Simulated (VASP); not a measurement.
# CuSi15HC16 (a cell with a defect) in VASP: notebook

Runs on CuSi15HC16 (a cell with a defect). Level: PBE. Tasks: single point.

Everything below comes from runs of VASP 6.6.1. Logs are shortened: lines on timing, memory, paths and dates and some standing lists are left out, and cuts for length are marked.

## 1. The cell of the first run

The cell holds a defect, 33 atoms: a = 6.188 Å, b = 6.188 Å, c = 10.129 Å, α = 90.00°, β = 90.00°, γ = 120.00°.

## 2. Single point, PBE, collinear spin

INCAR

```
SYSTEM = CuSi15HC16
  ALGO = Normal
  EDIFF = 1E-6
  ENCUT = 520
  GGA = PE
  GGA_COMPAT = .False.
  ISIF = 2
  ISMEAR = -1
  ISPIN = 2
  LASPH = .True.
  LCHARG = .False.
  LMAXMIX = 4
  LORBIT = 11
  LREAL = Auto
  LWAVE = .False.
  MAGMOM = 0 0 0 0 0 0 0 0 0.01 0 0 0 0 0 0 0.15 0 0.01 0.01 0 0.01 0 0.24 0 0 0 0 0 0.02 0 0.19 0.01 0
  NBANDS = 94
  NELECT = 137.0
  NELM = 200
  NUPDOWN = 1.0
  PREC = Accurate
  SIGMA = 0.01
```

KPOINTS

```
k-points
0
Gamma
  1 1 1
  0 0 0
```

POSCAR

```
CuSi15HC16
1.0
    6.1879230256      0.0000000581      0.0000000000
   -3.0939615631      5.3588985078      0.0000000000
    0.0000000000      0.0000000000     10.1287833594
Si Cu C H
15 1 16 1
Direct
    0.3370159386      0.1691382861      0.9386131381
    0.0077698419      0.0062555575      0.6921745777
    0.0002042804      0.0070784834      0.1881010803
    0.3363605652      0.6681319639      0.9379497936
    0.1732235454      0.8331904867      0.4353213949
    0.0061826472      0.5027080483      0.6852691791
    0.0002374740      0.5014670627      0.1884637499
    0.8380126742      0.1704825310      0.9385088182
    0.6688277308      0.3391469090      0.4380962626
    0.5042644490      0.0014822253      0.6876699916
    0.5004512282      0.0045005962      0.1879210844
    0.8374751234      0.6683919681      0.9380290736
    0.6572658442      0.8322898737      0.4358303275
    0.5069065743      0.5028723393      0.6869850025
    0.4930044031      0.4996666568      0.1887286722
    0.1720281513      0.3257464900      0.4388618976
    0.3412849011      0.1691292498      0.7520200873
    0.1603428360      0.3359246624      0.2414474529
   -0.0194314769     -0.0359064521      0.5085873095
    0.0014044350      0.0011458239      0.0003725212
    0.3394197646      0.6680208057      0.7508377229
    0.1661787445      0.8387942559      0.2491053150
   -0.0009680430      0.5054190413      0.5007865720
    0.0026318221      0.5048949741      0.0008344092
    0.8388234994      0.1696537920      0.7512061053
    0.6647442191      0.3381564368      0.2500624905
    0.5027255646      0.0042593368      0.5016334552
    0.5030051858      0.0029736856      0.0010703984
    0.8404521606      0.6684967823      0.7545770753
    0.6637416055      0.8361122905      0.2489821397
    0.5185801949      0.5117162534      0.5063271239
    0.5037713788      0.5032881582      0.0006313614
    0.8589204860      0.7576852557      0.5381746070
```

Potentials or basis: VASP PAW PBE potentials, release 64 (Si, Cu, C, H).

Command:

```
$ cat potpaw_PBE.64/Si/POTCAR potpaw_PBE.64/Cu/POTCAR potpaw_PBE.64/C/POTCAR potpaw_PBE.64/H/POTCAR > POTCAR
$ mpirun -np 1 vasp_gam > vasp.out
```

OUTCAR:

```text
SYSTEM = CuSi15HC16
   EDIFF = 1E-6
   ENCUT = 520
   GGA = PE
   ISIF = 2
   ISMEAR = -1
   ISPIN = 2
   LASPH = .True.
   LORBIT = 11
   LREAL = Auto
   NELECT = 137.0
   NELM = 200
   NUPDOWN = 1.0
   PREC = Accurate

 ion  position               nearest neighbor table
   1  0.337  0.169  0.939-  28 1.89  17 1.89  32 1.90  20 1.90   2 3.06  11 3.08   4 3.09  15 3.09
                             8 3.09  12 3.09  12 3.09   8 3.10   4 3.10   3 3.11  10 3.11  14 3.11
   2  0.008  0.006  0.692-  19 1.87  25 1.88  17 1.89  29 1.92   1 3.06   8 3.07   6 3.08  12 3.08
                            14 3.08  10 3.09  10 3.10  14 3.11   6 3.11
   3  0.000  0.007  0.188-  18 1.84  22 1.89  20 1.90  30 1.91  15 3.05   7 3.06   8 3.07  11 3.08
                            11 3.10   1 3.11  13 3.11  12 3.12   5 3.12   7 3.13  15 3.14
   4  0.336  0.668  0.938-  32 1.89  21 1.90  24 1.90  28 1.90  15 3.08   8 3.08  12 3.09   1 3.09
                             1 3.10  12 3.10  10 3.10   8 3.11  11 3.11   6 3.11   7 3.11  14 3.11
   5  0.173  0.833  0.435-  23 1.88  22 1.89  27 1.89  19 1.90  13 3.00  11 3.06   7 3.07   6 3.09
                             9 3.09   9 3.10  10 3.11   3 3.12
   6  0.006  0.503  0.685-  23 1.87  21 1.91  25 1.91  29 1.91   2 3.08  10 3.08   9 3.09   5 3.09
                            14 3.09  14 3.10  10 3.10   4 3.11   2 3.11   8 3.12  12 3.12
   7  0.000  0.501  0.188-  18 1.83  24 1.90  26 1.90  22 1.91  15 3.05   3 3.06   5 3.07  11 3.08
                             9 3.09  12 3.09   8 3.09  11 3.10   4 3.11   3 3.13  15 3.13
   8  0.838  0.170  0.939-  20 1.89  25 1.90  24 1.90  28 1.90   2 3.07   3 3.07   4 3.08  12 3.08
                             7 3.09   1 3.09   1 3.10  12 3.11   4 3.11  10 3.11  11 3.11   6 3.12
   9  0.669  0.339  0.438-  31 1.86  23 1.88  26 1.90  27 1.91  14 3.07  13 3.09   6 3.09   5 3.09
                             7 3.09   5 3.10  13 3.10  15 3.10  11 3.10  10 3.11
  10  0.504  0.001  0.688-  27 1.88  17 1.89  21 1.90  25 1.90  13 3.08   6 3.08   2 3.09  14 3.09
                            14 3.09   4 3.10   2 3.10   6 3.10   8 3.11   9 3.11   5 3.11   1 3.11
  11  0.500  0.005  0.188-  30 1.88  28 1.89  22 1.90  26 1.90   5 3.06  13 3.07   1 3.08   7 3.08
                             3 3.08  15 3.09  15 3.10   3 3.10   7 3.10   9 3.10   8 3.11   4 3.11
  12  0.837  0.668  0.938-  29 1.86  24 1.87  20 1.89  32 1.90   2 3.08   8 3.08   4 3.09   7 3.09
                             1 3.09   1 3.09  14 3.10   4 3.10   8 3.11   3 3.12   6 3.12  15 3.14
  13  0.657  0.832  0.436-  33 1.85  31 1.87  27 1.87  19 1.89  30 1.89   5 3.00  11 3.07  15 3.07
                            10 3.08   9 3.09  14 3.10   9 3.10   3 3.11
  14  0.507  0.503  0.687-  31 1.83  21 1.90  17 1.91  29 1.91   9 3.07   2 3.08   6 3.09  10 3.09
                            10 3.09  13 3.10   6 3.10  12 3.10   2 3.11   1 3.11   4 3.11
  15  0.493  0.500  0.189-  18 1.86  26 1.89  30 1.90  32 1.91   3 3.05   7 3.05  13 3.07   4 3.08
                            11 3.09   1 3.09  11 3.10   9 3.10   7 3.13   3 3.14  12 3.14
  16  0.172  0.326  0.439-  31 1.98  23 1.99  18 2.00  19 2.06
  17  0.341  0.169  0.752-   2 1.89  10 1.89   1 1.89  14 1.91
  18  0.160  0.336  0.241-   7 1.83   3 1.84  15 1.86  16 2.00
[... 262 lines left out ...]
  band No.  band energies     occupation
      1      -7.5645      1.00000
      2      -6.5680      1.00000
      3      -6.1002      1.00000
      4      -4.6675      1.00000
      5      -4.0055      1.00000
      6      -3.9916      1.00000
[... 72 lines left out ...]
     79      12.5938      0.00000
     80      12.7207      0.00000
 Fermi energy:         9.0742380092

 spin component 2

 k-point     1 :       0.0000    0.0000    0.0000
  band No.  band energies     occupation
      1      -7.5168      1.00000
      2      -6.5226      1.00000
      3      -6.0899      1.00000
      4      -4.6389      1.00000
      5      -3.9489      1.00000
      6      -3.9415      1.00000
[... 72 lines left out ...]
     79      12.6334      0.00000
     80      12.7412      0.00000
 [bands above 80 left out]

------------------------ aborting loop because EDIFF is reached ----------------------------------------

  FORCE on cell =-STRESS in cart. coord.  units (eV):
  Direction    XX          YY          ZZ          XY          YZ          ZX
  --------------------------------------------------------------------------------------
  -------------------------------------------------------------------------------------
  Total       31.9207152     27.1847771     11.3242645     -0.9419739      3.2467806      1.5195922
  in kB      152.2668895    129.6757113     54.0185433     -4.4933652     15.4876600      7.2486964
  external PRESSURE =     111.9870480 kB  Pullay stress =       0.0000000 kB

 VOLUME and BASIS-vectors are now :
 -----------------------------------------------------------------------------
  energy-cutoff  :      520.00
  volume of cell :      335.88
      direct lattice vectors                 reciprocal lattice vectors
     6.187923026  0.000000058  0.000000000     0.161605112  0.093302757  0.000000000
    -3.093961563  5.358898508  0.000000000    -0.000000002  0.186605511  0.000000000
     0.000000000  0.000000000 10.128783359     0.000000000  0.000000000  0.098728541

 POSITION                                       TOTAL-FORCE (eV/Angst)
 -----------------------------------------------------------------------------------
      1.56212      0.90639      9.50701        -0.117057      0.113725      0.506716
      0.02872      0.03352      7.01089         0.012329     -0.368783      0.894983
     -0.02064      0.03793      1.90524        -0.047884      0.399596      0.477989
      0.01420      3.58045      9.50029        -0.045781      0.052325      0.476729
     -1.50597      4.46498      4.40928         0.540321     -0.150722     -0.034740
     -1.51710      2.69396      6.94094         0.133336      0.065873      0.527560
[... 25 lines left out ...]
      1.56014      2.69707      0.00639         0.014610     -0.101495     -0.364700
      2.97068      4.06036      5.45105         0.667836      2.410960     -0.287990
 -----------------------------------------------------------------------------------
    total drift:                               -0.005366     -0.088727     -0.027846

  FREE ENERGIE OF THE ION-ELECTRON SYSTEM (eV)
  ---------------------------------------------------
  free  energy   TOTEN  =      -210.5653089115 eV

  energy  without entropy=     -210.5653089115  energy(sigma->0) =     -210.56530891

 total charge

# of ion       s       p       d       tot
------------------------------------------
    1        0.671   0.992   0.000   1.663
    2        0.673   0.987   0.000   1.660
    3        0.668   0.991   0.000   1.659
    4        0.671   0.990   0.000   1.661
    5        0.689   0.982   0.000   1.671
    6        0.671   0.981   0.000   1.652
[... 25 lines left out ...]
   32        0.784   1.791   0.000   2.575
   33        0.583   0.073   0.000   0.656
--------------------------------------------------
tot         23.791  43.990   9.121  76.902

 magnetization (x)

# of ion       s       p       d       tot
------------------------------------------
    1       -0.000  -0.000   0.000  -0.000
    2       -0.000   0.001   0.000   0.001
    3       -0.000   0.000   0.000   0.000
    4       -0.000   0.000   0.000  -0.000
    5       -0.001  -0.005   0.000  -0.006
    6       -0.001  -0.003   0.000  -0.004
[... 25 lines left out ...]
   32        0.001   0.003   0.000   0.005
   33       -0.002   0.000   0.000  -0.002
--------------------------------------------------
tot          0.013   0.452   0.117   0.582
```

OSZICAR:

```text
N       E                     dE             d eps       ncg     rms          rms(c)
DAV:   1     0.141146245166E+04    0.14115E+04   -0.65199E+04   376   0.149E+03
DAV:   2     0.180636813908E+02   -0.13934E+04   -0.12114E+04   492   0.368E+02
[... 11 lines left out ...]
DAV:  14    -0.210565477691E+03    0.22597E-03   -0.42276E-03   544   0.211E-01    0.155E-01
DAV:  15    -0.210565283134E+03    0.19456E-03   -0.17851E-03   568   0.823E-01    0.627E-02
DAV:  16    -0.210565331436E+03   -0.48302E-04   -0.73740E-04   562   0.451E-01    0.499E-02
DAV:  17    -0.210565305158E+03    0.26278E-04   -0.12061E-04   584   0.222E-01    0.108E-02
DAV:  18    -0.210565308453E+03   -0.32945E-05   -0.25773E-05   506   0.149E-02    0.588E-03
DAV:  19    -0.210565308912E+03   -0.45883E-06   -0.14548E-06   288   0.106E-02
   1 F= -.21056531E+03 E0= -.21056531E+03  d E =-.180064E-10  mag=     1.0000
```

stdout:

```text
POSCAR found type information on POSCAR SiCuC H
 POSCAR found :  4 types and      33 ions
 scaLAPACK will be used
 LDA part: xc-table for (Slater+PW92), standard interpolation
 POSCAR, INCAR and KPOINTS ok, starting setup
 FFT: planning ... GRIDC
 FFT: planning ... GRID_SOFT
 FFT: planning ... GRID
 WAVECAR not read
 entering main loop
 the old and the new charge density differ
 old charge density:   136.00000 new  137.00000
    0.541E+01
```

It took 6.3 min on 1 thread of Intel Xeon 8481C, shared host; peak memory 0.56 GiB.

Results:

```
Free energy                                           : -210.5653 eV
Largest force                                         : 3.620 eV/Å
Net moment                                            : 1.00 μB per cell
Site moments                                          : Si -0.00, +0.00, -0.01 (each value once); Cu +0.18; C +0.00, +0.03, -0.00, +0.01, +0.20, +0.16 (each value once); H -0.00 μB
Valence electrons inside the program's atomic spheres : Si 1.66, 1.67, 1.65, 1.69, 1.68 (each value once); Cu 10.12; C 2.58, 2.57, 2.60, 2.51, 2.59, 2.55 (each value once); H 0.66
```

Forces in eV/Å, atoms in the order of the input:
```
Si  -0.117  0.114  0.507
Si   0.012 -0.369  0.895
Si  -0.048  0.400  0.478
Si  -0.046  0.052  0.477
Si   0.540 -0.151 -0.035
Si   0.133  0.066  0.528
Si   0.092 -0.014  0.381
Si  -0.109  0.049  0.434
Si   0.261 -0.963 -0.589
Si   0.166 -0.115  0.631
Si  -0.148  0.033  0.546
Si  -0.175  0.061  0.389
Si  -0.724  0.117 -0.429
Si  -0.077  0.128  0.872
Si  -0.348 -0.075  0.369
Cu  -0.270  0.093 -0.479
C   -0.306  0.169 -0.610
C    0.516 -0.422 -1.643
C    0.048 -3.488  0.968
C    0.094 -0.086 -0.476
C   -0.157 -0.003 -0.589
C    0.311 -0.026 -0.113
C   -0.566  1.219  0.747
C    0.128 -0.153 -0.362
C   -0.057  0.126 -0.501
C    0.115 -0.143 -0.128
C   -0.227  0.062 -0.942
C    0.096  0.029 -0.477
C   -0.117  0.292 -0.429
C    0.054 -0.109  0.034
C    0.242  0.799  0.200
C    0.015 -0.101 -0.365
H    0.668  2.411 -0.288
```

Caveat: the k points lie up to 1.17 Å⁻¹ apart, too coarse for converged energies, forces and pressures; the cell carries a net charge on a neutralising background, which shifts energy and pressure; the cell is charged against a uniform background, so pressure and absolute levels hang on convention; the total moment is fixed, so each spin has its own Fermi level and the state may be an excited one.

## 3. Single point, PBE, collinear spin

INCAR

```
SYSTEM = CuSi15HC16
ALGO     = Normal         ! electronic algorithm
EDIFF    = 1E-6           ! SCF threshold, eV
ENCUT    = 520            ! plane-wave cutoff, eV
GGA      = PE             ! functional
GGA_COMPAT= .FALSE.      
ISIF     = 2              ! what is computed and relaxed
ISMEAR   = -1             ! smearing method
ISPIN    = 2              ! spin polarisation
LASPH    = .TRUE.         ! aspherical terms in the spheres
LCHARG   = .FALSE.        ! write CHGCAR
LMAXMIX  = 4              ! l up to which the mixer works
LORBIT   = 11             ! projections on sites
LREAL    = Auto         
LWAVE    = .FALSE.        ! write WAVECAR
MAGMOM   = 0 0 0 0 0 0 0 0 0 0 0 0.01 0 0 0 0.26 0 0.16 0.03 0.03 0.01 0 0.31 0.02 0 0 0.01 0 0.1 0 0.28 0.02 0 ! initial moments
NBANDS   = 94             ! bands
NELM     = 200            ! most SCF steps
NUPDOWN  = 2.0            ! fixed moment
PREC     = Accurate       ! precision mode
SIGMA    = 0.01           ! smearing width, eV
```

KPOINTS

```
k-points
0
G
  1 1 1
  0 0 0
```

POSCAR

```
CuSi15HC16
1.0
    6.1879230256      0.0000000581      0.0000000000
   -3.0939615631      5.3588985078      0.0000000000
    0.0000000000      0.0000000000     10.1287833594
Si Cu C H
15 1 16 1
Direct
    0.3358436965      0.1665605312      0.9381125975
    0.0029184690      0.0023254181      0.6930925666
    0.0000528337      0.0010710544      0.1876313648
    0.3357487455      0.6660662749      0.9381567676
    0.1721574939      0.8324420699      0.4350799524
    0.0030903779      0.4998251055      0.6877518729
    0.0008758300      0.5009328221      0.1892892522
    0.8359328184      0.1666991328      0.9385819259
    0.6650351798      0.3345582600      0.4364676293
    0.5015346085     -0.0004095615      0.6882124727
    0.5002362076      0.0026790504      0.1860401985
    0.8361817615      0.6649883722      0.9389850069
    0.6540073965      0.8350617527      0.4327641924
    0.5011250761      0.5004799876      0.6875411405
    0.5000629562      0.5008195943      0.1879933442
    0.1658177959      0.3194267039      0.4427618420
    0.3374358547      0.1668035637      0.7507724782
    0.1666724406      0.3343270109      0.2431113782
   -0.0244498432     -0.0378681915      0.5063595013
    0.0012968841     -0.0005856602      0.0004856138
    0.3362751689      0.6661656713      0.7509145131
    0.1670564639      0.8362576986      0.2493621117
   -0.0034133643      0.5052212119      0.5026769408
    0.0022978606      0.5002476822      0.0019117177
    0.8356476091      0.1666407848      0.7512712298
    0.6663865727      0.3357119736      0.2498273375
    0.4996896587      0.0035484532      0.5018083268
    0.5014805695      0.0004698502      0.0002520215
    0.8359140989      0.6648900451      0.7535795018
    0.6648569081      0.8359981144      0.2478930421
    0.5136301936      0.5118613591      0.5023944927
    0.5020960296      0.5002745697      0.0006524629
    0.8432787083      0.7525359378      0.5327019612
```

Potentials or basis: VASP PAW PBE potentials, release 64 (Si, Cu, C, H).

Command:

```
$ cat potpaw_PBE.64/Si/POTCAR potpaw_PBE.64/Cu/POTCAR potpaw_PBE.64/C/POTCAR potpaw_PBE.64/H/POTCAR > POTCAR
$ mpirun -np 1 vasp_gam > vasp.out
```

It took 4.7 min on 1 thread of Intel Xeon 8481C, shared host; peak memory 0.57 GiB.

Results (log left out):

```
Free energy                                           : -219.3504 eV
Pressure                                              : 5.8 GPa
Largest force                                         : 3.636 eV/Å
Net moment                                            : 2.00 μB per cell
Site moments                                          : Si -0.00, +0.00, -0.01, +0.01 (each value once); Cu +0.32; C +0.00, +0.13, +0.07, +0.03, +0.01, +0.26, +0.02, +0.09, +0.24 (each value once); H -0.00 μB
Valence electrons inside the program's atomic spheres : Si 1.65, 1.67, 1.66, 1.64, 1.68 (each value once); Cu 10.09; C 2.57, 2.52, 2.58, 2.49, 2.56, 2.51 (each value once); H 0.64
```

Forces on the atoms (eV/Å):
```
Si  -0.072  0.163  0.498
Si   0.096 -0.229  0.677
Si  -0.048  0.365  0.703
Si  -0.083  0.003  0.531
Si   0.511 -0.152 -0.056
Si   0.272 -0.126  0.618
Si   0.292 -0.123  0.453
Si  -0.144  0.121  0.468
Si   0.200 -0.645 -0.284
Si   0.138 -0.074  0.566
Si  -0.093 -0.002  0.562
Si  -0.205 -0.077  0.780
Si  -0.903 -0.012 -0.446
Si  -0.110 -0.107  0.839
Si  -0.506 -0.156  0.451
Cu  -0.518  0.103 -0.693
C   -0.362  0.128 -0.596
C    0.150  0.083 -1.532
C    0.088 -3.346  1.421
C    0.088 -0.047 -0.514
C   -0.164  0.072 -0.551
C    0.202 -0.165 -0.231
C   -0.624  0.770  0.222
C    0.041 -0.097 -0.602
C   -0.018  0.098 -0.468
C    0.146 -0.004 -0.184
C   -0.213  0.140 -0.979
C    0.056  0.029 -0.464
C   -0.087  0.435 -0.691
C    0.055 -0.131 -0.212
C    0.720  0.566  0.178
C    0.136 -0.084 -0.532
H    0.960  2.498  0.071
```

Stress tensor (GPa, compression positive):
```
10.87 -0.39  0.44
-0.39  8.11  0.35
 0.44  0.35 -1.63
```

Caveat: the k points lie up to 1.17 Å⁻¹ apart, too coarse for converged energies, forces and pressures; the total moment is fixed, so each spin has its own Fermi level and the state may be an excited one.
